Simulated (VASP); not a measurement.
# BePd (Pm-3m) in VASP: further runs, part 2 of 2

VASP 6.6.1. The steps go on from the part before.

### Step 4. Single point, PBEsol (strain +0.015 along x and y, +0.015 along z)

File INCAR:

```
SYSTEM = BePd
ALGO     = Normal         ! electronic algorithm
EDIFF    = 1E-6           ! SCF threshold, eV
ENCUT    = 520            ! plane-wave cutoff, eV
GGA      = PS             ! functional
ISIF     = 2              ! what is computed and relaxed
ISMEAR   = 0              ! smearing method
LASPH    = .True.         ! aspherical terms in the spheres
LCHARG   = .False.        ! write CHGCAR
LREAL    = .False.        ! projectors in reciprocal space
LWAVE    = .False.        ! write WAVECAR
NBANDS   = 13             ! bands
NELM     = 80             ! most SCF steps
PREC     = Accurate       ! precision mode
SIGMA    = 0.15           ! smearing width, eV
```

File KPOINTS:

```
k-points
0
Gamma
  16 16 16
  0 0 0
```

File POSCAR:

```
BePd
1.0
    2.8551950000      0.0000000000      0.0000000000
    0.0000000000      2.8551950000      0.0000000000
    0.0000000000      0.0000000000      2.8551950000
Be Pd
1 1
Direct
    0.0000000000      0.0000000000      0.0000000000
    0.5000000000      0.5000000000      0.5000000000
```

Potentials or basis: VASP PAW PBE potentials, release 64 (Be, Pd).

Launch:

```sh
$ cat potpaw_PBE.64/Be/POTCAR potpaw_PBE.64/Pd/POTCAR > POTCAR
$ mpirun -np 1 vasp_std > vasp.out
```

OUTCAR:

```text
SYSTEM = BePd
   EDIFF = 1E-6
   ENCUT = 520
   GGA = PS
   ISIF = 2
   ISMEAR = 0
   LASPH = .True.
   LREAL = .False.
   NELM = 80
   PREC = Accurate

 ion  position               nearest neighbor table
   1  0.000  0.000  0.000-   2 2.47   2 2.47   2 2.47   2 2.47   2 2.47   2 2.47   2 2.47   2 2.47

   2  0.500  0.500  0.500-   1 2.47   1 2.47   1 2.47   1 2.47   1 2.47   1 2.47   1 2.47   1 2.47

  LATTYP: Found a simple cubic cell.
 ALAT       =     2.8551950000

  Lattice vectors:

[... 572 lines left out ...]
------------------------ aborting loop because EDIFF is reached ----------------------------------------

  FORCE on cell =-STRESS in cart. coord.  units (eV):
  Direction    XX          YY          ZZ          XY          YZ          ZX
  --------------------------------------------------------------------------------------
  -------------------------------------------------------------------------------------
  Total       -1.4584624     -1.4584624     -1.4584624     -0.0000000      0.0000000     -0.0000000
  in kB     -100.3918608   -100.3918608   -100.3918608     -0.0000000      0.0000000     -0.0000000
  external PRESSURE =    -100.3918608 kB  Pullay stress =       0.0000000 kB

 VOLUME and BASIS-vectors are now :
 -----------------------------------------------------------------------------
  energy-cutoff  :      520.00
  volume of cell :       23.28
      direct lattice vectors                 reciprocal lattice vectors
     2.855195000  0.000000000  0.000000000     0.350238775  0.000000000  0.000000000
     0.000000000  2.855195000  0.000000000     0.000000000  0.350238775  0.000000000
     0.000000000  0.000000000  2.855195000     0.000000000  0.000000000  0.350238775

 POSITION                                       TOTAL-FORCE (eV/Angst)
 -----------------------------------------------------------------------------------
      0.00000      0.00000      0.00000         0.000000      0.000000      0.000000
      1.42760      1.42760      1.42760         0.000000      0.000000      0.000000
 -----------------------------------------------------------------------------------
    total drift:                                0.000000     -0.000000     -0.000000

  FREE ENERGIE OF THE ION-ELECTRON SYSTEM (eV)
  ---------------------------------------------------
  free  energy   TOTEN  =       -11.1698620517 eV

  energy  without entropy=      -11.1599680829  energy(sigma->0) =      -11.16491507
```

stdout:

```text
POSCAR found type information on POSCAR BePd
 POSCAR found :  2 types and       2 ions
 scaLAPACK will be used
 -----------------------------------------------------------------------------
|                                                                             |
|                                                                             |
|     You enforced a specific xc type in the INCAR file but a different       |
|     I HOPE YOU KNOW WHAT YOU ARE DOING!                                     |
|                                                                             |
 -----------------------------------------------------------------------------

 LDA part: xc-table for (Slater+PW92), standard interpolation
 POSCAR, INCAR and KPOINTS ok, starting setup
 FFT: planning ... GRIDC
 FFT: planning ... GRID_SOFT
 FFT: planning ... GRID
 WAVECAR not read
 entering main loop
```

It took 28 s on 1 thread of Intel Xeon 8259CL, shared host; peak memory 0.18 GiB.

Results:

```
Free energy            : -11.1699 eV
Pressure               : -10.0 GPa
Band gap on the k mesh : zero (bands 6 and 7 overlap by 5.91 eV)
```

Levels at points of the mesh, in eV from the Fermi level:
```tsv
k point	band 4	band 5	band 6	band 7	band 8	band 9
(0.00, 0.00, 0.00)	-2.23	-2.23	-2.23	5.32	5.32	5.32
(0.50, 0.00, 0.00)	-3.67	-3.67	-2.10	-0.05	9.94	9.94
(0.50, 0.50, 0.00)	-3.17	-1.70	-1.70	-1.26	5.18	5.72
(0.50, 0.50, 0.50)	-1.19	-1.19	4.58	5.46	5.46	5.46
```

Caveat: the cell differs from its parent crystal (strain +0.015 along x and y, +0.015 along z); the cell stands under tension; the PAW data sets were made with another functional, which shifts forces and pressure a little.

### Step 5. Single point, PBEsol (strain +0.030 along x and y, +0.030 along z)

File INCAR:

```
SYSTEM = BePd
  PREC = Accurate
  ENCUT = 520
  EDIFF = 1E-7
  ISMEAR = 0
  SIGMA = 0.15
  LREAL = .FALSE.
  LASPH = .TRUE.
  NELM = 80
  ALGO = Normal
  ISIF = 2
  LWAVE = .FALSE.
  LCHARG = .FALSE.
  GGA = PS
  NBANDS = 13
```

File KPOINTS:

```
Automatic mesh
0
G
  16 16 16
  0 0 0
```

File POSCAR:

```
BePd
1.0
    2.8973900000      0.0000000000      0.0000000000
    0.0000000000      2.8973900000      0.0000000000
    0.0000000000      0.0000000000      2.8973900000
Be Pd
1 1
Direct
    0.0000000000      0.0000000000      0.0000000000
    0.5000000000      0.5000000000      0.5000000000
```

Launch:

```sh
$ cat potpaw_PBE.64/Be/POTCAR potpaw_PBE.64/Pd/POTCAR > POTCAR
$ mpirun -np 1 vasp_std > vasp.out
```

It took 33 s on 1 thread of Intel Xeon 8259CL, shared host; peak memory 0.18 GiB.

Results (log left out):

```yaml
Free_energy: -11.0853 eV
Pressure: -15.7 GPa
Band_gap_on_the_k_mesh: zero (bands 6 and 7 overlap by 5.69 eV)
```

Levels at points of the mesh, in eV from the Fermi level:
| k point | band 2 | band 3 | band 4 | band 5 | band 6 | band 7 | band 8 | band 9 | band 10 | band 11 |
| --- | --- | --- | --- | --- | --- | --- | --- | --- | --- | --- |
| (0.00, 0.00, 0.00) | -4.97 | -4.97 | -2.13 | -2.13 | -2.13 | 5.26 | 5.26 | 5.26 | 13.62 | 13.62 |
| (0.50, 0.00, 0.00) | -4.54 | -4.37 | -3.47 | -3.47 | -2.01 | -0.08 | 9.65 | 9.65 | 11.32 | 14.01 |
| (0.50, 0.50, 0.00) | -4.36 | -3.01 | -3.01 | -1.55 | -1.55 | -1.22 | 4.93 | 5.40 | 8.52 | 15.16 |
| (0.50, 0.50, 0.50) | -5.69 | -5.69 | -1.16 | -1.16 | 4.40 | 5.37 | 5.37 | 5.37 | 6.28 | 6.28 |

Caveat: the cell differs from its parent crystal (strain +0.030 along x and y, +0.030 along z); the cell stands under tension; the PAW data sets were made with another functional, which shifts forces and pressure a little.

### Step 6. The runs side by side

```tsv
cell	gap on the mesh (eV)	pressure (GPa)
a = 2.729 Å, 2 atoms	none	17.2
a = 2.771 Å, 2 atoms	none	6.1
a = 2.855 Å, 2 atoms	none	-10.0
a = 2.897 Å, 2 atoms	none	-15.7
```

Alike in all rows: task single point; level PBEsol; potentials or basis VASP PAW PBE potentials, release 64 (Be, Pd); no spin polarisation; k mesh 16 × 16 × 16; cutoff (eV) 520; smearing gaussian 0.15 eV.

Caveats: the PAW data sets were made with another functional, which shifts forces and pressure a little; the cell stands under pressure (at least some runs); the cell stands under tension (at least some runs).

Total energies depend on the potentials used, so only differences within one code and one set of settings carry meaning.
